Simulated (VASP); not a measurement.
# Li16Te8O23 (a cell with a defect) in VASP: single point with PBEsol

Aim: the single point of Li16Te8O23 (a cell with a defect) with PBEsol.

All numbers are computed with VASP 6.6.1; they aren't measurements. Logs are shortened: lines on timing, memory, paths and dates and some standing lists are left out, and cuts for length are marked.

## 1. The cell of the first run

The cell holds a defect, 47 atoms: a = 10.792 Å, b = 10.792 Å, c = 12.982 Å, α = 92.29°, β = 92.29°, γ = 123.51°.

## 2. Single point, PBEsol, collinear spin

INCAR reads:

```
PREC = Accurate ; ENCUT = 520
EDIFF = 1E-6 ; ISMEAR = -1
SIGMA = 0.01 ; LREAL = Auto
LASPH = True ; NELM = 150
ALGO = Normal ; ISIF = 2
LWAVE = False ; LCHARG = False
ISPIN = 2 ; MAGMOM = 0 0 0 0 0 0 0 0 0 0 0 0 0 0 0 0 0.05 0 0 0 0 0 0.02 0 0.01 0.11 0.09 0 0 0 0 0 0 0 0 0 0 0 0 0 0 0 0.05 0.03 0 0.03 0
LORBIT = 11 ; NUPDOWN = 1.0
GGA = PS ; NELECT = 233.0
NBANDS = 150
```

KPOINTS reads:

```
Automatic mesh
0
Gamma
  1 1 1
```

POSCAR reads:

```
Li16Te8O23
1.0
    5.1067502700     -9.5069718900     -0.0055815400
    5.1067502700      9.5069718900     -0.0055815400
   -1.0816704800      0.0000000000     12.9371178000
Li Te O
16 8 23
Direct
    0.2006881695      0.0392137212      0.0816767583
    0.0215796486      0.1804402574      0.0807835539
    0.4789633941      0.3107970615      0.9198213569
    0.3152348188      0.4841534786      0.8877940235
    0.1581909216      0.5328414016      0.0569798920
    0.0252730887      0.6848837716      0.0840465764
    0.4743020499      0.8171007712      0.9297446745
    0.3207364652      0.9738398180      0.9315212711
    0.6796098094      0.0230507395      0.0715246451
    0.5257420161      0.1741397561      0.0665754068
    0.9763199866      0.3136641610      0.9304117113
    0.8205930784      0.4736888648      0.9403091240
    0.6700821464      0.5056828820      0.0808169641
    0.5563879189      0.7090824691      0.0692581243
    0.9863433996      0.8236945299      0.9429933509
    0.8233339936      0.9793177293      0.9358965164
    0.3604680038      0.3740278916      0.1285756747
    0.1312223146      0.1273583853      0.8378299508
    0.3714782441      0.8660180475      0.1716530166
    0.1257524496      0.6342385166      0.8340902547
    0.8683476038      0.3635231061      0.1736349638
    0.6401057848      0.1313988868      0.8324213072
    0.8709411336      0.8673759660      0.1776280940
    0.6441430455      0.6355201609      0.8403563752
    0.3131695440      0.3124404292      0.8595921119
    0.1969363043      0.2043909550      0.1496000745
    0.4746409028      0.3174726226      0.0719405499
    0.1679799289      0.0148380120      0.9240526743
    0.0164905270      0.1616546477      0.9242977150
    0.3118213718      0.8109755143      0.8603195582
    0.1879233029      0.6849676336      0.1457344216
    0.4873513774      0.8319434335      0.0853778741
    0.1607521174      0.5092812162      0.9104176015
    0.3423684544      0.9849053966      0.0867643148
    0.0146984343      0.6619428020      0.9283960456
    0.8178897878      0.3152669486      0.8660882320
    0.6870058584      0.1838856597      0.1396409567
    0.9920624763      0.3419117989      0.0862405321
    0.6646523295      0.0087146894      0.9179689928
    0.8391227416      0.4900863791      0.0962407171
    0.5129076532      0.1552281013      0.9116909262
    0.8223140498      0.8163494012      0.8774689334
    0.6026910142      0.6140448660      0.1515756354
    1.0023555492      0.8497658924      0.0992450009
    0.6644833277      0.5102498968      0.9241972367
    0.8352977462      0.9840723977      0.0940280117
    0.5127119189      0.6570588744      0.9197658050
```

Potentials or basis: VASP PAW PBE potentials, release 64 (Li_sv, Te, O).

Command:

```bash
$ cat potpaw_PBE.64/Li_sv/POTCAR potpaw_PBE.64/Te/POTCAR potpaw_PBE.64/O/POTCAR > POTCAR
$ mpirun -np 1 vasp_gam > vasp.out
```

OUTCAR:

```text
PREC = Accurate
   ENCUT = 520
   EDIFF = 1E-6
   ISMEAR = -1
   LREAL = Auto
   LASPH = True
   NELM = 150
   ISIF = 2
   ISPIN = 2
   LORBIT = 11
   NUPDOWN = 1.0
   GGA = PS
   NELECT = 233.0

 ion  position               nearest neighbor table
   1  0.201  0.039  0.082-  34 1.92  26 1.98  44 2.01  28 2.04  17 3.04
   2  0.022  0.180  0.081-  38 1.94  26 1.94  46 1.98  29 2.03  17 3.07
   3  0.479  0.311  0.920-  41 1.91  25 1.93  45 1.97  27 1.98
   4  0.315  0.484  0.888-  25 1.86  33 1.86  47 1.92  24 3.08
   5  0.158  0.533  0.057-  31 1.83  38 1.91  33 1.91  11 2.54  21 3.12
   6  0.025  0.685  0.084-  31 1.90  44 1.93  40 1.97  35 2.02  15 2.57
   7  0.474  0.817  0.930-  30 1.91  39 1.97  47 1.99  32 2.01  14 2.57
   8  0.321  0.974  0.932-  30 1.91  28 1.93  41 1.95  34 2.01  10 2.60
   9  0.680  0.023  0.072-  37 1.88  46 1.96  32 1.98  39 1.99  16 2.59
  10  0.526  0.174  0.067-  37 1.90  27 1.91  34 1.94  41 2.00   8 2.60
  11  0.976  0.314  0.930-  36 1.88  29 1.91  33 1.98  38 2.02   5 2.54
  12  0.821  0.474  0.940-  36 1.91  45 1.94  35 1.97  40 2.02
  13  0.670  0.506  0.081-  43 1.91  40 1.93  27 1.95  45 2.04  17 2.93
  14  0.556  0.709  0.069-  43 1.75  32 1.85  47 1.96   7 2.57  23 3.07
  15  0.986  0.824  0.943-  42 1.89  35 1.94  28 1.94  44 2.02   6 2.57
  16  0.823  0.979  0.936-  42 1.88  39 1.91  29 1.94  46 2.05   9 2.59  18 3.14
  17  0.360  0.374  0.129-  26 1.75  27 1.82  43 2.46  13 2.93   1 3.04   2 3.07
  18  0.131  0.127  0.838-  28 1.87  25 1.87  29 1.87  16 3.14
  19  0.371  0.866  0.172-  31 1.86  34 1.87  32 1.88
  20  0.126  0.634  0.834-  30 1.86  35 1.87  33 1.89
  21  0.868  0.364  0.174-  37 1.86  40 1.88  38 1.89   5 3.12
  22  0.640  0.131  0.832-  36 1.86  41 1.87  39 1.88
  23  0.871  0.867  0.178-  44 1.87  46 1.88  43 2.66  14 3.07
  24  0.644  0.636  0.840-  42 1.86  45 1.87  47 1.89   4 3.08
  25  0.313  0.312  0.860-   4 1.86  18 1.87   3 1.93
  26  0.197  0.204  0.150-  17 1.75   2 1.94   1 1.98
  27  0.475  0.317  0.072-  17 1.82  10 1.91  13 1.95   3 1.98
  28  0.168  0.015  0.924-  18 1.87   8 1.93  15 1.94   1 2.04
  29  0.016  0.162  0.924-  18 1.87  11 1.91  16 1.94   2 2.03
  30  0.312  0.811  0.860-  20 1.86   8 1.91   7 1.91
  31  0.188  0.685  0.146-   5 1.83  19 1.86   6 1.90
  32  0.487  0.832  0.085-  14 1.85  19 1.88   9 1.98   7 2.01
  33  0.161  0.509  0.910-   4 1.86  20 1.89   5 1.91  11 1.98
  34  0.342  0.985  0.087-  19 1.87   1 1.92  10 1.94   8 2.01
  35  0.015  0.662  0.928-  20 1.87  15 1.94  12 1.97   6 2.02
  36  0.818  0.315  0.866-  22 1.86  11 1.88  12 1.91
  37  0.687  0.184  0.140-  21 1.86   9 1.88  10 1.90
  38  0.992  0.342  0.086-  21 1.89   5 1.91   2 1.94  11 2.02
  39  0.665  0.009  0.918-  22 1.88  16 1.91   7 1.97   9 1.99
  40  0.839  0.490  0.096-  21 1.88  13 1.93   6 1.97  12 2.02
  41  0.513  0.155  0.912-  22 1.87   3 1.91   8 1.95  10 2.00
  42  0.822  0.816  0.877-  24 1.86  16 1.88  15 1.89
  43  0.603  0.614  0.152-  14 1.75  13 1.91  17 2.46  23 2.66
  44  0.002  0.850  0.099-  23 1.87   6 1.93   1 2.01  15 2.02
  45  0.664  0.510  0.924-  24 1.87  12 1.94   3 1.97  13 2.04
  46  0.835  0.984  0.094-  23 1.88   9 1.96   2 1.98  16 2.05
  47  0.513  0.657  0.920-  24 1.89   4 1.92  14 1.96   7 1.99

  LATTYP: Found a base centered monoclinic cell.
 ALAT       =    10.2135066405
 B/A-ratio  =     1.8616469788
 C/A-ratio  =     1.2710872630
 COS(beta)  =    -0.0844082538

  Lattice vectors:

 A1 = (   5.1067502700,  -9.5069718900,  -0.0055815400)
 A2 = (   5.1067502700,   9.5069718900,  -0.0055815400)
 A3 = (  -1.0816704800,   0.0000000000,  12.9371178000)

Analysis of symmetry for initial positions (statically):
=====================================================================
 Subroutine PRICEL returns:
 Original cell was already a primitive cell.

 Routine SETGRP: Setting up the symmetry group for a
 base centered monoclinic supercell.

 Subroutine GETGRP returns: Found  1 space group operations
 (whereof  1 operations were pure point group operations)
 out of a pool of  4 trial point group operations.

The static configuration has the point symmetry C_1 .

Analysis of symmetry for dynamics (positions and initial velocities):
=====================================================================
 Subroutine PRICEL returns:
 Original cell was already a primitive cell.

 Routine SETGRP: Setting up the symmetry group for a
 base centered monoclinic supercell.

 Subroutine GETGRP returns: Found  1 space group operations
 (whereof  1 operations were pure point group operations)
 out of a pool of  4 trial point group operations.

The dynamic configuration has the point symmetry C_1 .

Analysis of structural, dynamic, and magnetic symmetry:
[... 171 lines left out ...]
   ISPIN  =      2    spin polarized calculation?
   LNONCOLLINEAR =      F non collinear calculations
   LSORBIT =      F    spin-orbit coupling
   LASPH  =      T    aspherical Exc in radial PAW
   ENCUT  =  520.0 eV  38.22 Ry    6.18 a.u.  20.07 20.07 24.14*2*pi/ulx,y,z
   NELM   =    150;   NELMIN=  2; NELMDL= -5     # of ELM steps
   EDIFF  = 0.1E-05   stopping-criterion for ELM
   LREAL  =      T    real-space projection
   EDIFFG = 0.1E-04   stopping-criterion for IOM
   NSW    =      0    number of steps for IOM
   IBRION =     -1    ionic relax: 0-MD 1-quasi-New 2-CG
   NFREE  =      0    steps in history (QN), initial steepest desc. (CG)
   ISIF   =      2    stress and relaxation
   ISYM   =      2    0-nonsym 1-usesym 2-fastsym
   POTIM  = 0.5000    time-step for ionic-motion
   TEBEG  =    0.0;   TEEND  =   0.0 temperature during run
   PSTRESS=    0.0 pullay stress
   NELECT =     233.0000    total number of electrons
   NUPDOWN=       1.0000    fix difference up-down
   EMIN   =  10.00;   EMAX   =-10.00  energy-range for DOS
   EFERMI =   0.00;   METHOD = LEGACY
   ISMEAR =    -1;   SIGMA  =   0.01  broadening in eV -4-tet -1-fermi 0-gaus
   EFERMI_NEDOS =   21; number of points for ismear=-14 and -15
   IALGO  =     38    algorithm
   IMIX   =      4    mixing-type and parameters
     AMIX     =   0.40;   BMIX     =  1.00
     AMIX_MAG =   1.60;   BMIX_MAG =  1.00
  volume/ion in A,a.u.               =      26.72       180.35
  Fermi-wavevector in a.u.,A,eV,Ry     =   0.933660  1.764361 11.860475  0.871720
  Thomas-Fermi vector in A             =   2.060384
   LORBIT       =     11    0 simple, 1 ext, 2 COOP (PROOUT), +10 PAW based schemes
   GGA     = PS    functional components
   LHFCALC =     F    Hartree Fock is set to
   AEXX    =    0.0000 exact exchange contribution
   IVDW    =     0    specifies the selected vdW correction
   LEPSILON=     F    determine dielectric tensor
   LRPA    =     F    only Hartree local field effects (RPA)
 spin polarized calculation
  energy-cutoff  :      520.00
  volume of cell :     1256.07
 maximum number of plane-waves:     16883
   NGX = 41   NGY = 41   NGZ = 49

 number of electron     232.9999992 magnetization       0.9999975

 Free energy of the ion-electron system (eV)
  ---------------------------------------------------
  ext. energy  EPLUGINS =         0.00000000
  ---------------------------------------------------
  free energy    TOTEN  =      -253.34972487 eV

  energy without entropy =     -253.34972487  energy(sigma->0) =     -253.34972487

 E-fermi :  -1.4902     XC(G=0):  -5.3699

 val. band max:       -0.5369634150   @ k =   0.0000   0.0000   0.0000
 cond. band min:      -0.0606251495   @ k =   0.0000   0.0000   0.0000
 fundamental gap:      0.4763382655
 Fermi energy:        -0.2887637266

 spin component 1

 k-point     1 :       0.0000    0.0000    0.0000
  band No.  band energies     occupation
      1     -44.2355      1.00000
      2     -44.1778      1.00000
      3     -44.1310      1.00000
      4     -44.1190      1.00000
      5     -43.8579      1.00000
      6     -43.8175      1.00000
[... 120 lines left out ...]
    127       2.7430      0.00000
    128       2.7936      0.00000
 Fermi energy:        -1.4901763384

 spin component 2

 k-point     1 :       0.0000    0.0000    0.0000
  band No.  band energies     occupation
      1     -44.2340      1.00000
      2     -44.1749      1.00000
      3     -44.1297      1.00000
      4     -44.1187      1.00000
      5     -43.8579      1.00000
      6     -43.8175      1.00000
[... 120 lines left out ...]
    127       2.7520      0.00000
    128       2.7974      0.00000
 [bands above 128 left out]

------------------------ aborting loop because EDIFF is reached ----------------------------------------

  FORCE on cell =-STRESS in cart. coord.  units (eV):
  Direction    XX          YY          ZZ          XY          YZ          ZX
  --------------------------------------------------------------------------------------
  -------------------------------------------------------------------------------------
  Total        2.1134372      3.0634700     -2.5081931      1.3616928      0.4904844     -2.4209817
  in kB        2.6957850      3.9075950     -3.1993141      1.7369010      0.6256351     -3.0880720
  external PRESSURE =       1.1346886 kB  Pullay stress =       0.0000000 kB

 VOLUME and BASIS-vectors are now :
 -----------------------------------------------------------------------------
  energy-cutoff  :      520.00
  volume of cell :     1256.07
      direct lattice vectors                 reciprocal lattice vectors
     5.106750270 -9.506971890 -0.005581540     0.097918572 -0.052592982  0.008186957
     5.106750270  9.506971890 -0.005581540     0.097918572  0.052592982  0.008186957
    -1.081670480  0.000000000 12.937117800     0.000084491  0.000000000  0.077304034

 POSITION                                       TOTAL-FORCE (eV/Angst)
 -----------------------------------------------------------------------------------
      1.13677     -1.53513      1.05532        -0.060676     -0.070905     -0.099193
      0.94428      1.51028      1.04398         0.068804      0.095123     -0.148042
      3.03817     -1.59875     11.89543         0.037753      0.056815     -0.008331
      3.12198      1.60590     11.48103         0.022773     -0.059703      0.103521
      3.46730      3.56179      0.73330         0.040385     -0.078369     -0.009234
      3.53568      6.27090      1.08336        -0.045309     -0.081556     -0.028094
[... 39 lines left out ...]
      9.18936      1.41440      1.20630         0.075939     -0.232059      0.141034
      4.97884      1.37230     11.89259         0.047849      0.105228     -0.124538
 -----------------------------------------------------------------------------------
    total drift:                               -0.009908     -0.029054     -0.011265

  FREE ENERGIE OF THE ION-ELECTRON SYSTEM (eV)
  ---------------------------------------------------
  free  energy   TOTEN  =      -253.3497248685 eV

  energy  without entropy=     -253.3497248685  energy(sigma->0) =     -253.34972487

 total charge

# of ion       s       p       d       tot
------------------------------------------
    1        2.022   0.062   0.000   2.084
    2        2.024   0.066   0.000   2.090
    3        2.026   0.070   0.000   2.097
    4        2.029   0.074   0.000   2.104
    5        2.029   0.074   0.000   2.104
    6        2.026   0.070   0.000   2.096
[... 39 lines left out ...]
   46        1.569   3.439   0.000   5.007
   47        1.565   3.463   0.000   5.029
--------------------------------------------------
tot         79.608  94.193   2.168 175.969

 magnetization (x)

# of ion       s       p       d       tot
------------------------------------------
    1        0.000   0.000   0.000   0.000
    2        0.001   0.000   0.000   0.001
    3        0.000   0.001   0.000   0.001
    4        0.000   0.000   0.000   0.001
    5        0.000   0.000   0.000   0.001
    6       -0.000  -0.000   0.000  -0.000
[... 39 lines left out ...]
   46        0.001   0.025   0.000   0.025
   47        0.000   0.001   0.000   0.001
--------------------------------------------------
tot          0.019   0.598   0.007   0.624
```

Wall time 17 min (1 thread of Intel Xeon Platinum 8375C at 2.90GHz (Ice Lake), shared host); peak memory 1.6 GiB.

Results:

- Free energy: -253.3497 eV
- Largest force: 6.560 eV/Å
- Net moment: 1.00 μB per cell
- Site moments: Li +0.00, -0.00 (each value once); Te +0.24, +0.00, +0.08 (each value once); O +0.01, +0.10, +0.08, -0.00, +0.00, +0.05, +0.03 (each value once) μB
- Valence electrons inside the program's atomic spheres: Li 2.08, 2.09, 2.10, 2.13 (each value once); Te 3.45, 3.35, 3.34, 3.25 (each value once); O 5.02, 5.08, 5.06, 5.04, 5.03, 4.87, 5.01 (each value once)

Forces in eV/Å, atoms in the order of the input:
```
Li  -0.061 -0.071 -0.099
Li   0.069  0.095 -0.148
Li   0.038  0.057 -0.008
Li   0.023 -0.060  0.104
Li   0.040 -0.078 -0.009
Li  -0.045 -0.082 -0.028
Li  -0.022 -0.053  0.012
Li  -0.005 -0.020 -0.010
Li  -0.066  0.057 -0.020
Li   0.008 -0.009 -0.017
Li   0.028 -0.006 -0.005
Li  -0.010  0.033 -0.002
Li   0.078  0.153 -0.027
Li   0.010  0.383 -0.402
Li  -0.022 -0.020 -0.088
Li  -0.026  0.007 -0.083
Te   6.049  2.540 -0.002
Te  -0.023  0.044 -0.310
Te   0.095 -0.207  0.222
Te  -0.100 -0.040 -0.211
Te   0.106  0.086  0.217
Te  -0.091 -0.032 -0.293
Te  -2.120  0.232 -0.164
Te  -0.250  0.074 -0.128
O    0.082 -0.036  0.045
O   -5.381 -0.722  0.523
O   -0.185 -1.699 -0.597
O    0.000 -0.126  0.251
O   -0.062  0.095  0.191
O    0.129  0.011  0.021
O   -0.127  0.045 -0.022
O    0.050  0.155 -0.054
O   -0.036 -0.008  0.029
O    0.017  0.192 -0.119
O   -0.008  0.095  0.122
O    0.155 -0.001  0.051
O   -0.123 -0.027 -0.028
O   -0.020 -0.131 -0.053
O    0.001 -0.097  0.110
O    0.068 -0.042 -0.046
O   -0.050  0.140  0.129
O    0.263  0.003  0.108
O    1.419 -0.824  0.766
O   -0.012  0.201  0.078
O   -0.002 -0.179 -0.020
O    0.076 -0.232  0.141
O    0.048  0.105 -0.125
```

Caveat: the k points lie up to 0.70 Å⁻¹ apart; the cell carries a net charge on a neutralising background, which shifts energy and pressure; the cell is charged against a uniform background, so pressure and absolute levels hang on convention; the cutoff is under 1.25 times the usual one of these potentials, so pressure, stress and relaxed cells hold a basis-set (Pulay) error; the PAW data sets were made with another functional, which shifts forces and pressure a little; spin-orbit coupling is left out, which moves the levels of the heavy elements; the total moment is fixed, so each spin has its own Fermi level and the state may be an excited one.
